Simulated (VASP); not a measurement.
# FeI2 (P-3m1) in VASP: further runs

The runs below take FeI2 through single point, with PBEsol.

Everything below comes from runs of VASP 6.6.1. Logs are shortened: lines on timing, memory, paths and dates and some standing lists are left out, and cuts for length are marked.

### Step 1. The crystal as given

Symmetry: P-3m1, No. 164, trigonal system. Conventional cell: a = 4.040 Å, b = 4.040 Å, c = 6.750 Å, α = 90.00°, β = 90.00°, γ = 120.00°. Fe (site symmetry -3m) is surrounded by 6 I at 2.88 Å. Around I (site symmetry 3m) lie 3 Fe at 2.88 Å.

### Step 2. Single point, PBEsol (volume scaled by 0.96, no spin polarisation, PAW files)

Input file INCAR:

```
PREC = Accurate
ENCUT = 520
EDIFF = 1E-7
ISMEAR = -1
SIGMA = 0.05
LREAL = F
LASPH = T
NELM = 80
ALGO = Normal
ISIF = 2
LWAVE = F
LCHARG = F
GGA = PS
NBANDS = 18
```

Input file KPOINTS:

```
regular mesh
0
Gamma
  8 8 5
```

Input file POSCAR:

```
FeI2
1.0
    3.9853987121      0.0000000000      0.0000000000
   -1.9926993561      3.4514565289      0.0000000000
    0.0000000000      0.0000000000      6.6587726007
Fe I
1 2
Direct
    0.0000000000      0.0000000000      0.0000000000
    0.3333333333      0.6666666667      0.2500000000
    0.6666666667      0.3333333333      0.7500000000
```

Potentials or basis: VASP PAW PBE potentials, release 64 (Fe, I).

Started as:

```console
$ cat potpaw_PBE.64/Fe/POTCAR potpaw_PBE.64/I/POTCAR > POTCAR
$ mpirun -np 1 vasp_std > vasp.out
```

OUTCAR:

```text
PREC = Accurate
   ENCUT = 520
   EDIFF = 1E-7
   ISMEAR = -1
   LREAL = F
   LASPH = T
   NELM = 80
   ISIF = 2
   GGA = PS

 ion  position               nearest neighbor table
   1  0.000  0.000  0.000-   2 2.84   3 2.84   3 2.84   2 2.84   3 2.84   2 2.84
   2  0.333  0.667  0.250-   1 2.84   1 2.84   1 2.84
   3  0.667  0.333  0.750-   1 2.84   1 2.84   1 2.84

  LATTYP: Found a hexagonal cell.
 ALAT       =     3.9853987121
 C/A-ratio  =     1.6707920792

  Lattice vectors:

 A1 = (   3.9853987121,   0.0000000000,   0.0000000000)
 A2 = (  -1.9926993561,   3.4514565289,   0.0000000000)
 A3 = (   0.0000000000,   0.0000000000,   6.6587726007)

Analysis of symmetry for initial positions (statically):
=====================================================================
 Subroutine PRICEL returns:
 Original cell was already a primitive cell.

 Routine SETGRP: Setting up the symmetry group for a
 hexagonal supercell.

 Subroutine GETGRP returns: Found 12 space group operations
 (whereof 12 operations were pure point group operations)
 out of a pool of 24 trial point group operations.

The static configuration has the point symmetry D_3d.

Analysis of symmetry for dynamics (positions and initial velocities):
=====================================================================
 Subroutine PRICEL returns:
 Original cell was already a primitive cell.

 Routine SETGRP: Setting up the symmetry group for a
 hexagonal supercell.

 Subroutine GETGRP returns: Found 12 space group operations
 (whereof 12 operations were pure point group operations)
 out of a pool of 24 trial point group operations.

The dynamic configuration has the point symmetry D_3d.

 Subroutine INISYM returns: Found 12 space group operations
 (whereof 12 operations are pure point group operations),
 and found     1 'primitive' translations

----------------------------------------------------------------------------------------

                                     Primitive cell

  volume of cell :      91.5943

  direct lattice vectors                    reciprocal lattice vectors
     3.985398712  0.000000000  0.000000000     0.250915924  0.144866376  0.000000000
    -1.992699356  3.451456529  0.000000000     0.000000000  0.289732752  0.000000000
     0.000000000  0.000000000  6.658772601     0.000000000  0.000000000  0.150177827

  length of vectors
     3.985398712  3.985398712  6.658772601     0.289732752  0.289732752  0.150177827

  position of ions in fractional coordinates (direct lattice)
     0.000000000  0.000000000  0.000000000
     0.333333333  0.666666667  0.250000000
     0.666666667  0.333333333  0.750000000

  ion indices of the primitive-cell ions
   primitive index   ion index
                 1           1
                 2           2
                 3           3

----------------------------------------------------------------------------------------

 KPOINTS: regular mesh

Automatic generation of k-mesh.
 Grid dimensions read from file:
 generate k-points for:    8    8    5

 Generating k-lattice:

  Cartesian coordinates                     Fractional coordinates (reciprocal lattice)
     0.031364490  0.018108297  0.000000000     0.125000000  0.000000000  0.000000000
     0.000000000  0.036216594  0.000000000     0.000000000  0.125000000  0.000000000
     0.000000000  0.000000000  0.030035565     0.000000000  0.000000000  0.200000000

  Length of vectors
     0.036216594  0.036216594  0.030035565

  Shift w.r.t. Gamma in fractional coordinates (k-lattice)
     0.000000000  0.000000000  0.000000000

 Subroutine IBZKPT returns following result:
 ===========================================

 Found     40 irreducible k-points:

 Following reciprocal coordinates:
            Coordinates               Weight
  0.000000  0.000000  0.000000      1.000000
  0.125000 -0.000000  0.000000      6.000000
  0.250000 -0.000000  0.000000      6.000000
  0.375000  0.000000  0.000000      6.000000
  0.500000 -0.000000  0.000000      3.000000
  0.125000  0.125000  0.000000      6.000000
[... 16 lines left out ...]
 -0.125000  0.500000  0.200000     12.000000
  0.250000  0.250000  0.200000     12.000000
 [... further k-points ...]
   k-points           NKPTS =     40   k-points in BZ     NKDIM =     40   number of bands    NBANDS=     18
   number of dos      NEDOS =    301   number of ions     NIONS =      3
   total plane-waves  NPLWV =  45000
   dimension x,y,z NGX =    30 NGY =   30 NGZ =   50
   dimension x,y,z NGXF=    60 NGYF=   60 NGZF=  100
   ions per type =               1   2
   NGX,Y,Z   is equivalent  to a cutoff of  12.51, 12.51, 12.48 a.u.
   NGXF,Y,Z  is equivalent  to a cutoff of  25.03, 25.03, 24.97 a.u.
 SYSTEM =  unknown system
   PREC   = accura    normal or accurate (medium, high low for compatibility)
   ISTART =      0    job   : 0-new  1-cont  2-samecut
   ICHARG =      2    charge: 1-file 2-atom 10-const
   ISPIN  =      1    spin polarized calculation?
   LNONCOLLINEAR =      F non collinear calculations
   LSORBIT =      F    spin-orbit coupling
   LASPH  =      T    aspherical Exc in radial PAW
   ENCUT  =  520.0 eV  38.22 Ry    6.18 a.u.   7.41  7.41 12.38*2*pi/ulx,y,z
   NELM   =     80;   NELMIN=  2; NELMDL= -5     # of ELM steps
   EDIFF  = 0.1E-06   stopping-criterion for ELM
   LREAL  =      F    real-space projection
   EDIFFG = 0.1E-05   stopping-criterion for IOM
   NSW    =      0    number of steps for IOM
   IBRION =     -1    ionic relax: 0-MD 1-quasi-New 2-CG
   NFREE  =      0    steps in history (QN), initial steepest desc. (CG)
   ISIF   =      2    stress and relaxation
   ISYM   =      2    0-nonsym 1-usesym 2-fastsym
   POTIM  = 0.5000    time-step for ionic-motion
   TEBEG  =    0.0;   TEEND  =   0.0 temperature during run
   PSTRESS=    0.0 pullay stress
   NELECT =      22.0000    total number of electrons
   NUPDOWN=      -1.0000    fix difference up-down
   EMIN   =  10.00;   EMAX   =-10.00  energy-range for DOS
   EFERMI =   0.00;   METHOD = LEGACY
   ISMEAR =    -1;   SIGMA  =   0.05  broadening in eV -4-tet -1-fermi 0-gaus
   EFERMI_NEDOS =   21; number of points for ismear=-14 and -15
   IALGO  =     38    algorithm
   IMIX   =      4    mixing-type and parameters
     AMIX     =   0.40;   BMIX     =  1.00
     AMIX_MAG =   1.60;   BMIX_MAG =  1.00
  volume/ion in A,a.u.               =      30.53       206.04
  Fermi-wavevector in a.u.,A,eV,Ry     =   1.017637  1.923055 14.089993  1.035585
  Thomas-Fermi vector in A             =   2.151049
   LORBIT       =      0    0 simple, 1 ext, 2 COOP (PROOUT), +10 PAW based schemes
   GGA     = PS    functional components
   LHFCALC =     F    Hartree Fock is set to
   AEXX    =    0.0000 exact exchange contribution
   IVDW    =     0    specifies the selected vdW correction
   LEPSILON=     F    determine dielectric tensor
   LRPA    =     F    only Hartree local field effects (RPA)
 non-spin polarized calculation
  energy-cutoff  :      520.00
  volume of cell :       91.59
 maximum number of plane-waves:      2491
 NGX is ok and might be reduce to    30
   NGX = 15   NGY = 15   NGZ = 25

 number of electron      22.0000008 magnetization

 Free energy of the ion-electron system (eV)
  ---------------------------------------------------
  ext. energy  EPLUGINS =         0.00000000
  ---------------------------------------------------
  free energy    TOTEN  =       -11.37004763 eV

  energy without entropy =      -11.34378141  energy(sigma->0) =      -11.35691452

 E-fermi :   4.4576     XC(G=0):  -9.2184

 val. band max:        4.3627706215   @ k =   0.0000   0.2500   0.4000
 cond. band min:       4.4958584000   @ k =   0.2500   0.2500   0.0000
 fundamental gap:      0.1330877785
 Fermi energy:         4.4575612985

 k-point     1 :       0.0000    0.0000    0.0000
  band No.  band energies     occupation
      1      -9.5606      2.00000
      2      -8.7334      2.00000
      3      -1.0478      2.00000
      4       1.7757      2.00000
      5       1.7757      2.00000
      6       3.0186      2.00000
[... 10 lines left out ...]
     17      10.7462      0.00000
     18      12.0748      0.00000

 k-point     2 :       0.1250   -0.0000    0.0000
  band No.  band energies     occupation
      1      -9.4609      2.00000
      2      -8.6825      2.00000
      3      -0.8954      2.00000
      4       1.4441      2.00000
      5       1.7489      2.00000
      6       2.2133      2.00000
[... 10 lines left out ...]
     17      11.0502      0.00000
     18      11.9207      0.00000

 k-point     3 :       0.2500   -0.0000    0.0000
  band No.  band energies     occupation
      1      -9.1935      2.00000
      2      -8.5628      2.00000
      3      -0.4803      2.00000
      4       0.5780      2.00000
      5       1.0121      2.00000
      6       1.6849      2.00000
[... 10 lines left out ...]
     17      11.1092      0.00000
     18      11.1456      0.00000

 k-point     4 :       0.3750    0.0000    0.0000
  band No.  band energies     occupation
      1      -8.8607      2.00000
      2      -8.4683      2.00000
      3      -0.5406      2.00000
      4       0.1657      2.00000
      5       0.4242      2.00000
      6       1.6405      2.00000
[... 375 lines left out ...]
      4      -0.1390      2.00000
      5       0.9445      2.00000
      6       1.3254      2.00000
[... 10 lines left out ...]
     17      10.2075      0.00000
     18      10.9520      0.00000

 k-point    23 :      -0.1250    0.5000    0.2000
  band No.  band energies     occupation
      1      -8.6726      2.00000
      2      -8.4656      2.00000
      3      -0.8050      2.00000
      4      -0.0525      2.00000
      5       0.8356      2.00000
      6       1.2440      2.00000
[... 10 lines left out ...]
     17      10.6396      0.00000
     18      10.9816      0.00000

 k-point    24 :       0.2500    0.2500    0.2000
  band No.  band energies     occupation
      1      -8.6825      2.00000
      2      -8.4593      2.00000
      3      -0.4467      2.00000
      4      -0.0413      2.00000
      5       0.7309      2.00000
      6       0.9955      2.00000
[... 10 lines left out ...]
     17      10.9645      0.00000
     18      11.5180      0.00000

 [... further k-points ...]
[... 5 lines left out ...]
  --------------------------------------------------------------------------------------
  -------------------------------------------------------------------------------------
  Total       -4.5575539     -4.5575539     -6.5073142      0.0000000     -0.0000000     -0.0000000
  in kB      -79.7212362    -79.7212362   -113.8266598      0.0000000     -0.0000000     -0.0000000
  external PRESSURE =     -91.0897107 kB  Pullay stress =       0.0000000 kB

 VOLUME and BASIS-vectors are now :
 -----------------------------------------------------------------------------
  energy-cutoff  :      520.00
  volume of cell :       91.59
      direct lattice vectors                 reciprocal lattice vectors
     3.985398712  0.000000000  0.000000000     0.250915924  0.144866376  0.000000000
    -1.992699356  3.451456529  0.000000000     0.000000000  0.289732752  0.000000000
     0.000000000  0.000000000  6.658772601     0.000000000  0.000000000  0.150177827

 POSITION                                       TOTAL-FORCE (eV/Angst)
 -----------------------------------------------------------------------------------
      0.00000      0.00000      0.00000        -0.000000      0.000000     -0.000000
     -0.00000      2.30097      1.66469         0.000000     -0.000000     -1.978838
      1.99270      1.15049      4.99408        -0.000000      0.000000      1.978838
 -----------------------------------------------------------------------------------
    total drift:                                0.000000      0.000000     -0.000000

  FREE ENERGIE OF THE ION-ELECTRON SYSTEM (eV)
  ---------------------------------------------------
  free  energy   TOTEN  =       -11.3700476266 eV

  energy  without entropy=      -11.3437814057  energy(sigma->0) =      -11.35691452
```

Wall time 33 s (1 thread of Intel Xeon 6975P-C (Granite Rapids), shared host); peak memory 0.23 GiB.

Results:

| Property | Result |
| --- | --- |
| Free energy | -11.3700 eV |
| Pressure | -9.1 GPa |
| Largest force | 1.979 eV/Å |
| Band gap on the k mesh | 0.13 eV, indirect (least direct gap 0.14 eV) |

Forces on the atoms (eV/Å):
```
Fe   0.000  0.000  0.000
I    0.000  0.000 -1.979
I    0.000  0.000  1.979
```

Stress tensor (GPa, compression positive):
```
 -7.97   0.00   0.00
  0.00  -7.97   0.00
  0.00   0.00 -11.38
```

Caveat: the PAW data sets were made with another functional, which shifts forces and pressure a little; spin-orbit coupling is left out, which moves the levels of the heavy elements; an odd mesh through Γ misses points on the zone boundary, where band edges often lie; the cell's inner coordinates are idealised or old, which leaves forces on the atoms; this functional lacks dispersion, which binds the layers, so the pressure and a relaxed spacing across them are unreliable. Spin polarisation is off, so any magnetic state and its effect on volume and gap are missing.

[end of part 1 of 2]
